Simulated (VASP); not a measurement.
# ScF3 (Pm-3m) in VASP: notebook, part 2 of 2

VASP 6.6.1. Earlier steps stand in the parts before.

## 3. Electric field gradients, PBE

File INCAR:

```
  PREC = Accurate
  ENCUT = 520
  EDIFF = 1E-8
  ISMEAR = -1
  SIGMA = 0.01
  LREAL = False
  LASPH = True
  NELM = 100
  ALGO = Normal
  ISIF = 2
  LWAVE = False
  LCHARG = False
  GGA = PE
  LEFG = True
  NBANDS = 24
```

File KPOINTS:

```
Automatic mesh
0
Gamma
  8 8 8
```

File POSCAR:

```
ScF3
1.0
    4.0124500000      0.0000000000      0.0000000000
    0.0000000000      4.0124500000      0.0000000000
    0.0000000000      0.0000000000      4.0124500000
Sc F
1 3
Direct
    0.0000000000      0.0000000000      0.0000000000
    0.5000000000      0.0000000000      0.0000000000
    0.0000000000      0.5000000000      0.0000000000
    0.0000000000      0.0000000000      0.5000000000
```

Potentials or basis: VASP PAW PBE potentials, release 64 (Sc_sv, F).

Launch:

```sh
$ cat potpaw_PBE.64/Sc_sv/POTCAR potpaw_PBE.64/F/POTCAR > POTCAR
$ mpirun -np 1 vasp_std > vasp.out
```

OUTCAR:

```text
PREC = Accurate
   ENCUT = 520
   EDIFF = 1E-8
   ISMEAR = -1
   LREAL = False
   LASPH = True
   NELM = 100
   ISIF = 2
   GGA = PE

 ion  position               nearest neighbor table
   1  0.000  0.000  0.000-   2 2.01   3 2.01   4 2.01   4 2.01   3 2.01   2 2.01
   2  0.500  0.000  0.000-   1 2.01   1 2.01
   3  0.000  0.500  0.000-   1 2.01   1 2.01
   4  0.000  0.000  0.500-   1 2.01   1 2.01

  LATTYP: Found a simple cubic cell.
 ALAT       =     4.0124500000

  Lattice vectors:

 A1 = (   4.0124500000,   0.0000000000,   0.0000000000)
 A2 = (   0.0000000000,   4.0124500000,   0.0000000000)
 A3 = (   0.0000000000,   0.0000000000,   4.0124500000)

Analysis of symmetry for initial positions (statically):
=====================================================================
 Subroutine PRICEL returns:
 Original cell was already a primitive cell.

 Routine SETGRP: Setting up the symmetry group for a
 simple cubic supercell.
[... 850 lines left out ...]
      0.00000      0.00000      0.00000         0.000000      0.000000      0.000000
      2.00623      0.00000      0.00000         0.000000      0.000000      0.000000
      0.00000      2.00623      0.00000         0.000000      0.000000      0.000000
      0.00000      0.00000      2.00623         0.000000      0.000000      0.000000
 -----------------------------------------------------------------------------------
    total drift:                                0.000000      0.000000      0.000000

  FREE ENERGIE OF THE ION-ELECTRON SYSTEM (eV)
  ---------------------------------------------------
  free  energy   TOTEN  =       -27.5081646221 eV

  energy  without entropy=      -27.5081646221  energy(sigma->0) =      -27.50816462

 Electric field gradients (V/A^2)
---------------------------------------------------------------------
 ion       V_xx      V_yy      V_zz      V_xy      V_xz      V_yz
---------------------------------------------------------------------
   1      -0.000     0.000    -0.000     0.000     0.000    -0.000
   2      57.069   -28.534   -28.534    -0.000     0.000     0.000
   3     -28.534    57.069   -28.534     0.000    -0.000     0.000
   4     -28.534   -28.534    57.069     0.000    -0.000     0.000
---------------------------------------------------------------------

 Electric field gradients after diagonalization (V/A^2)
 (convention: |V_zz| > |V_xx| > |V_yy|)
----------------------------------------------------------------------
 ion       V_xx      V_yy      V_zz     asymmetry (V_yy - V_xx)/ V_zz
----------------------------------------------------------------------
   1      -0.000     0.000    -0.000      -0.641
   2     -28.534   -28.534    57.069       0.000
   3     -28.534   -28.534    57.069       0.000
   4     -28.534   -28.534    57.069       0.000
----------------------------------------------------------------------

           NMR quadrupolar parameters

 Cq : quadrupolar parameter    Cq=e*Q*V_zz/h
 eta: asymmetry parameters     (V_yy - V_xx)/ V_zz
 Q  : nuclear electric quadrupole moment in mb (millibarn)
----------------------------------------------------------------------
 ion       Cq(MHz)       eta       Q (mb)
----------------------------------------------------------------------
   1      -0.000      -0.641       1.000
   2       0.138       0.000       1.000
   3       0.138       0.000       1.000
   4       0.138       0.000       1.000
----------------------------------------------------------------------
```

OSZICAR:

```text
N       E                     dE             d eps       ncg     rms          rms(c)
DAV:   1     0.400643769232E+03    0.40064E+03   -0.15380E+04  1688   0.136E+03
DAV:   2     0.415423751982E+01   -0.39649E+03   -0.37347E+03  2120   0.424E+02
DAV:   3    -0.312496755875E+02   -0.35404E+02   -0.34993E+02  2272   0.148E+02
DAV:   4    -0.321435287968E+02   -0.89385E+00   -0.89311E+00  1928   0.235E+01
DAV:   5    -0.321714178282E+02   -0.27889E-01   -0.27885E-01  2280   0.425E+00    0.164E+01
DAV:   6    -0.275723270664E+02    0.45991E+01   -0.12883E+01  2448   0.470E+01    0.713E+00
DAV:   7    -0.275346860818E+02    0.37641E-01   -0.86600E-01  2128   0.700E+00    0.414E+00
DAV:   8    -0.275176017540E+02    0.17084E-01   -0.27065E-01  2336   0.509E+00    0.837E-01
DAV:   9    -0.275277499545E+02   -0.10148E-01   -0.24300E-01  2440   0.357E+00    0.126E+00
DAV:  10    -0.275081860795E+02    0.19564E-01   -0.85322E-02  2264   0.277E+00    0.163E-01
DAV:  11    -0.275083121070E+02   -0.12603E-03   -0.25641E-03  2312   0.824E-01    0.109E-01
DAV:  12    -0.275081618379E+02    0.15027E-03   -0.21563E-04  2064   0.284E-01    0.946E-03
DAV:  13    -0.275081660743E+02   -0.42364E-05   -0.45531E-05  2552   0.621E-02    0.133E-02
DAV:  14    -0.275081644146E+02    0.16596E-05   -0.14446E-05  2256   0.387E-02    0.260E-03
DAV:  15    -0.275081646455E+02   -0.23081E-06   -0.69253E-07  2280   0.111E-02    0.480E-04
DAV:  16    -0.275081646244E+02    0.21023E-07   -0.19707E-08  1872   0.151E-03    0.285E-04
DAV:  17    -0.275081646221E+02    0.23506E-08   -0.71523E-09  1216   0.808E-04
   1 F= -.27508165E+02 E0= -.27508165E+02  d E =-.579087E-12
```

It took 63 s on 1 thread of Intel Xeon Platinum 8488C (Sapphire Rapids), shared host; peak memory 0.19 GiB.

What came out:

| Item | Value |
| --- | --- |
| Free energy | -27.5082 eV |
| Pressure | 4.2 GPa |
| Band gap on the k mesh | 6.32 eV, indirect (least direct gap 6.84 eV) |

Electric field gradients, principal values (V/Å²):
| atom | Vxx | Vyy | Vzz |
| --- | --- | --- | --- |
| 1 Sc | 0.000 | 0.000 | 0.000 |
| 2 F | -28.534 | -28.534 | 57.069 |
| 3 F | -28.534 | -28.534 | 57.069 |
| 4 F | -28.534 | -28.534 | 57.069 |

A k mesh can miss the band edges. Expect the measured gap to be larger: semilocal functionals such as PBE lack the derivative discontinuity.
